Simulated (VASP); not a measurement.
# Dynamics of H3C2 at finite temperature, part 4 of 4

Wanted: temperature, pressure and structure of H3C2 along a short trajectory. The start is a cell from a database of measured crystal structures.

VASP 6.6.1; PBEsol; plane waves and PAW (C, H).

So far. Step 2 (Relax the host): The run ended after 16 ionic steps, 0.090 eV below its first step, once forces and stress met EDIFFG = -0.03.

## 3. Molecular dynamics (continued)

From OUTCAR (step 3):

```text
 Found      1 irreducible k-points:

   k-points           NKPTS =      1   k-points in BZ     NKDIM =      1   number of bands    NBANDS=     72

   dimension x,y,z NGX =    36 NGY =   36 NGZ =   40
   dimension x,y,z NGXF=    72 NGYF=   72 NGZF=   80

   ENCUT  =  340.0 eV  24.99 Ry    5.00 a.u.  11.52 11.52 13.39*2*pi/ulx,y,z

   NELECT =      88.0000    total number of electrons

 E-fermi :  -0.2524

 k-point     1 :       0.0000    0.0000    0.0000
  band No.  band energies     occupation
    ...
     40      -2.3059      2.00000
     41      -2.0368      2.00000
     42      -1.7162      2.00000
     43      -1.5862      2.00000
     44      -1.5073      2.00000
     45       2.9692      0.00000
     46       3.4312      0.00000
     47       3.9774      0.00000
     48       4.2065      0.00000
     49       4.2680      0.00000
    ...

  Total       -9.7332042     -3.9951577     -2.9818654     -0.1033371     -1.1925958     -1.4587759
  in kB      -41.8693259    -17.1859703    -12.8270906     -0.4445252     -5.1301894     -6.2752163
  external PRESSURE =     -23.9607956 kB  Pullay stress =       0.0000000 kB

  energy-cutoff  :      340.00
  volume of cell :      372.45
      direct lattice vectors                 reciprocal lattice vectors
    -0.784873063  6.482535206  4.011954511     0.069912693  0.077130318  0.138304806
    -0.784873063 -6.482535206  4.011954511     0.069912693 -0.077130318  0.138304806
     7.946261214  0.000000000 -4.016812872     0.139656267  0.000000000  0.027321457

 POSITION                                       TOTAL-FORCE (eV/Angst)
 -----------------------------------------------------------------------------------
      4.48511      0.09769      2.91262        -0.027710     -0.588167      0.909882
      5.42422     -0.02080     -1.17329         0.223612     -2.543325      0.149034
      1.35332     -3.17997      2.53982        -0.550230      0.171926      0.742282
      1.23166      3.20346      2.99584         0.907421     -0.124189      2.350015
      1.55633      0.05255      1.00849        -0.430849      0.164220      1.026317
      0.86202     -0.09927      5.18298         0.504527     -1.201012     -0.991870
      5.26308      3.39195      1.06127         0.478862      0.179169     -0.667563
      5.45243     -3.28170      1.27913        -0.893520      0.905586     -0.683892
      5.62843      0.10126      3.76594         1.309459      0.237898     -0.277913
      6.55259     -0.09539     -0.24239         0.038519      0.339308     -0.251177
      2.28576     -3.36160      3.61904         1.927549     -0.403515      1.039891
      2.47375      3.29147      3.76740         0.022156     -0.026640     -0.046779
      0.36430      0.03828      0.26321        -1.458851      0.200175     -0.812271
     -0.33553     -0.08919      4.39722        -0.953538     -0.064358     -0.250391
      4.06428      3.13612      0.35101        -2.625392     -0.257718     -1.593318
      4.29041     -3.23187      0.41227        -0.318318      0.517703     -0.164976
      2.23956     -0.72950      0.75215         0.895086     -0.954448     -0.144273
      1.38474     -1.08452      5.15293        -0.360852     -0.185840      0.250357
      5.97493      2.56232      1.01610         0.295724     -0.436374      0.306188
      5.15593     -3.98554      2.04014         0.436067     -0.791003      0.852224
      3.64148     -0.12893      3.56476        -1.052482      0.187112      0.166500
      4.72305     -0.95671     -1.06140         0.629597      1.441809      0.143351
      0.43823     -3.80661      2.56473         0.157019     -0.376303     -0.064163
      0.76817      2.26267      3.29741        -0.668798     -0.332116      0.077505
      4.31510      1.02527      2.37286        -0.125946      0.317290     -0.428065
      4.86182      0.90394     -1.15884        -0.496746      0.549270      0.239649
      0.95554     -2.17634      2.73829        -0.252827      0.525643     -0.539683
      0.56893      4.04605      3.22520        -0.339474      0.226577     -0.274922
      2.05648      0.99865      0.94612         0.765574      1.050491     -0.258671
      1.63842      0.50736      4.74357         0.598753      1.017075     -0.357305
      5.70924      4.20208      0.47304         0.643168      0.390397      0.081677
      6.29800     -3.61126      0.66916         0.641491     -0.206682      0.221343
      4.55390     -0.79739      2.29999        -0.062956     -0.231329     -0.963036
      5.83450     -0.18060     -2.19450         0.069633      0.292034     -0.106379
      1.87153     -3.23422      1.56358        -0.093137      0.049881     -0.041661
      1.48516      3.09954      1.98337         0.215267      0.155873     -2.243867
      1.24933     -0.01905      2.05836         0.198445     -0.339603      0.682353
      0.73932      0.19218      6.20145        -0.281326      0.373846      1.295717
      5.10843      3.77390      2.05911        -0.040923      0.064116      0.913662
      5.66661     -2.29863      1.77119         0.075743     -0.300500     -0.286521
 -----------------------------------------------------------------------------------
    total drift:                               -0.000205     -0.005725     -0.000748

  FREE ENERGIE OF THE ION-ELECTRON SYSTEM (eV)
  ---------------------------------------------------
  free  energy   TOTEN  =      -229.4035037318 eV

  energy  without entropy=     -229.4035037317  energy(sigma->0) =     -229.40350373

[... 3 further parts left out ...]
```

The trajectory, sampled:

```csv
time (fs),T (K),potential (meV/atom),conserved (meV/atom)
0.5,602,0.0,0.00
9.0,264,43.1,0.40
17.0,356,31.2,0.21
25.5,297,38.8,0.29
33.5,281,40.7,0.24
42.0,270,42.0,0.15
50.5,302,38.1,0.24
58.5,229,47.2,0.18
67.0,269,42.3,0.29
75.0,318,36.0,0.18
83.5,309,37.2,0.25
92.0,319,35.9,0.15
100.0,314,36.6,0.25
108.5,279,41.0,0.23
116.5,334,34.0,0.27
125.0,372,29.2,0.16
```

Mean square displacement at the end: C 0.043 Å², H 0.44 Å².

Positions (Å) and forces (eV/Å) at 125.0 fs:

```xyz
40
Lattice="-0.785 6.483 4.012 -0.785 -6.483 4.012 7.946 0.000 -4.017" Properties=species:S:1:pos:R:3:forces:R:3 pbc="T T T"
C     4.485    0.098    2.913   -0.028   -0.588    0.910
C     5.424   -0.021   -1.173    0.224   -2.543    0.149
C     1.353   -3.180    2.540   -0.550    0.172    0.742
C     1.232    3.203    2.996    0.907   -0.124    2.350
C     1.556    0.053    1.008   -0.431    0.164    1.026
C     0.862   -0.099    5.183    0.505   -1.201   -0.992
C     5.263    3.392    1.061    0.479    0.179   -0.668
C     5.452   -3.282    1.279   -0.894    0.906   -0.684
C     5.628    0.101    3.766    1.309    0.238   -0.278
C     6.553   -0.095   -0.242    0.039    0.339   -0.251
C     2.286   -3.362    3.619    1.928   -0.404    1.040
C     2.474    3.291    3.767    0.022   -0.027   -0.047
C     0.364    0.038    0.263   -1.459    0.200   -0.812
C    -0.336   -0.089    4.397   -0.954   -0.064   -0.250
C     4.064    3.136    0.351   -2.625   -0.258   -1.593
C     4.290   -3.232    0.412   -0.318    0.518   -0.165
H     2.240   -0.729    0.752    0.895   -0.954   -0.144
H     1.385   -1.085    5.153   -0.361   -0.186    0.250
H     5.975    2.562    1.016    0.296   -0.436    0.306
H     5.156   -3.986    2.040    0.436   -0.791    0.852
H     3.641   -0.129    3.565   -1.052    0.187    0.167
H     4.723   -0.957   -1.061    0.630    1.442    0.143
H     0.438   -3.807    2.565    0.157   -0.376   -0.064
H     0.768    2.263    3.297   -0.669   -0.332    0.078
H     4.315    1.025    2.373   -0.126    0.317   -0.428
H     4.862    0.904   -1.159   -0.497    0.549    0.240
H     0.956   -2.176    2.738   -0.253    0.526   -0.540
H     0.569    4.046    3.225   -0.339    0.227   -0.275
H     2.056    0.999    0.946    0.766    1.050   -0.259
H     1.638    0.507    4.744    0.599    1.017   -0.357
H     5.709    4.202    0.473    0.643    0.390    0.082
H     6.298   -3.611    0.669    0.641   -0.207    0.221
H     4.554   -0.797    2.300   -0.063   -0.231   -0.963
H     5.834   -0.181   -2.195    0.070    0.292   -0.106
H     1.872   -3.234    1.564   -0.093    0.050   -0.042
H     1.485    3.100    1.983    0.215    0.156   -2.244
H     1.249   -0.019    2.058    0.198   -0.340    0.682
H     0.739    0.192    6.201   -0.281    0.374    1.296
H     5.108    3.774    2.059   -0.041    0.064    0.914
H     5.667   -2.299    1.771    0.076   -0.300   -0.287
```

Numbers from this step:

| Property | Result |
| --- | --- |
| electronic cycles | 1018 |
| electrons | 88 |
| mean temperature over the second half | 313.3 K |
| mean potential energy over the second half | -5.728 eV/atom |
| drift of conserved energy | -0.01867 meV/atom/ps |

Second half of the stage. The pair distribution g(r) by r; read off at these points:

```csv
r (Å),H-H,H-C,C-C
0.04,0,0,0
0.21,0,0,0
0.39,0,0,0
0.56,0,0,0
0.64,0,0,0
0.81,0,0,0
0.99,0,0.058,0
1.16,0,7.67,0.189
1.33,0,0,0
1.50,0,0,4.09
1.67,1.07,0,0
1.76,4.06,0,0
1.84,3.62,0,0
1.93,0.666,0.015,0
2.10,0.434,2.30,0
2.27,0.64,0.235,0
2.44,0.629,0.222,0
2.61,0.856,0.325,1.26
2.79,1.02,0.674,0.022
2.96,1.33,1.12,0
3.04,1.00,1.31,0
3.21,0.872,2.06,0.221
3.39,0.792,1.43,0.987
3.56,1.00,0.896,1.32
3.73,1.15,0.868,1.27
3.90,0.984,1.08,2.17
4.07,0.817,0.867,2.38
4.16,0.886,0.904,2.10
4.33,0.801,1.01,1.12
4.50,0.921,1.34,1.10
4.67,1.15,1.47,0.932
4.84,1.11,1.20,1.97
4.93,1.29,0.938,1.62
5.01,1.24,0.952,0.883
5.19,1.18,0.73,0.578
5.36,1.15,0.747,0.194
5.44,0.978,0.797,0.359
5.61,0.828,0.788,0.627
5.79,1.01,0.94,0.84
5.96,1.08,0.926,0.816
```

Beyond half the shortest lattice vector, 3.8 Å, g(r) counts periodic images.

From every step, with the plain mean of all displacements taken off; figures from the saved frames alone differ a little. Mean square displacement against time:

```csv
time (fs),C (Å²),H (Å²)
2.5,8.0e-4,0.0074
5.0,0.00275,0.0175
7.5,0.0055,0.026
10.0,0.0089,0.0299
12.5,0.0133,0.0329
15.0,0.0185,0.0409
17.5,0.0246,0.0471
20.0,0.031,0.0538
22.5,0.0374,0.0580
25.0,0.0435,0.0681
27.5,0.0493,0.0815
30.0,0.0544,0.0960
32.5,0.0589,0.112
35.0,0.063,0.130
37.5,0.067,0.155
40.0,0.0708,0.181
42.5,0.0746,0.202
45.0,0.0785,0.215
47.5,0.0827,0.229
50.0,0.0866,0.244
52.5,0.0897,0.256
55.0,0.0922,0.266
57.5,0.0941,0.280
60.0,0.0950,0.300
62.5,0.0943,0.318
65.0,0.0926,0.331
67.5,0.0902,0.343
70.0,0.0881,0.363
72.5,0.0858,0.383
75.0,0.0832,0.391
77.5,0.0805,0.388
80.0,0.0783,0.386
82.5,0.0765,0.394
85.0,0.0741,0.406
87.5,0.0714,0.413
90.0,0.0692,0.421
92.5,0.0679,0.435
95.0,0.0665,0.450
97.5,0.0645,0.452
100.0,0.0624,0.441
102.5,0.0607,0.431
105.0,0.0595,0.433
107.5,0.0578,0.436
110.0,0.0553,0.434
112.5,0.0524,0.429
115.0,0.0501,0.430
117.5,0.0485,0.440
120.0,0.0469,0.446
122.5,0.0454,0.441
```

## 4. Summary of results

```json
{
 "stage 1 (nve, 600 to 600 K)": "mean temperature over the second half 313 K"
}
```

**Reading.** Over the second half of the last stage the temperature averages 313 K (started at 600 K, with no thermostat). The stage lasts 124 fs, and over its second half the mean square displacements average 0.068 Å² for C and 0.41 Å² for H. The run is short and the cell small, so averages carry sampling noise and a crystal can overheat past its melting point. Pair distances beyond half the cell's width count periodic images.

Wall times of the underlying runs (VASP, PBEsol, H3C2), all on 4 MPI ranks of AMD EPYC 7R43 (Zen 3), shared host:

| run | atoms | k-mesh | cutoff | wall time |
| --- | --- | --- | --- | --- |
| cell relaxation | 10 | 3×3×4 | 520 eV | 93 s |
| dynamics of 250 steps | 40 | 1×1×1 | 340 eV | 24 min |

[Lines on the potential files, build, host, timing and source positions are cut from VASP's logs without a mark.]

[Logs are printed without paths, hosts, clocks, repeated set-up lines and the standing remarks that a program may print on its own settings, such as how far it seeks lower states.]

[Hosts, paths, dates, database ids (printed as entryN), source tags and the programs' standing remarks are cut or masked in the printed files.]

[Runs that stopped without an error message from VASP are left out.]
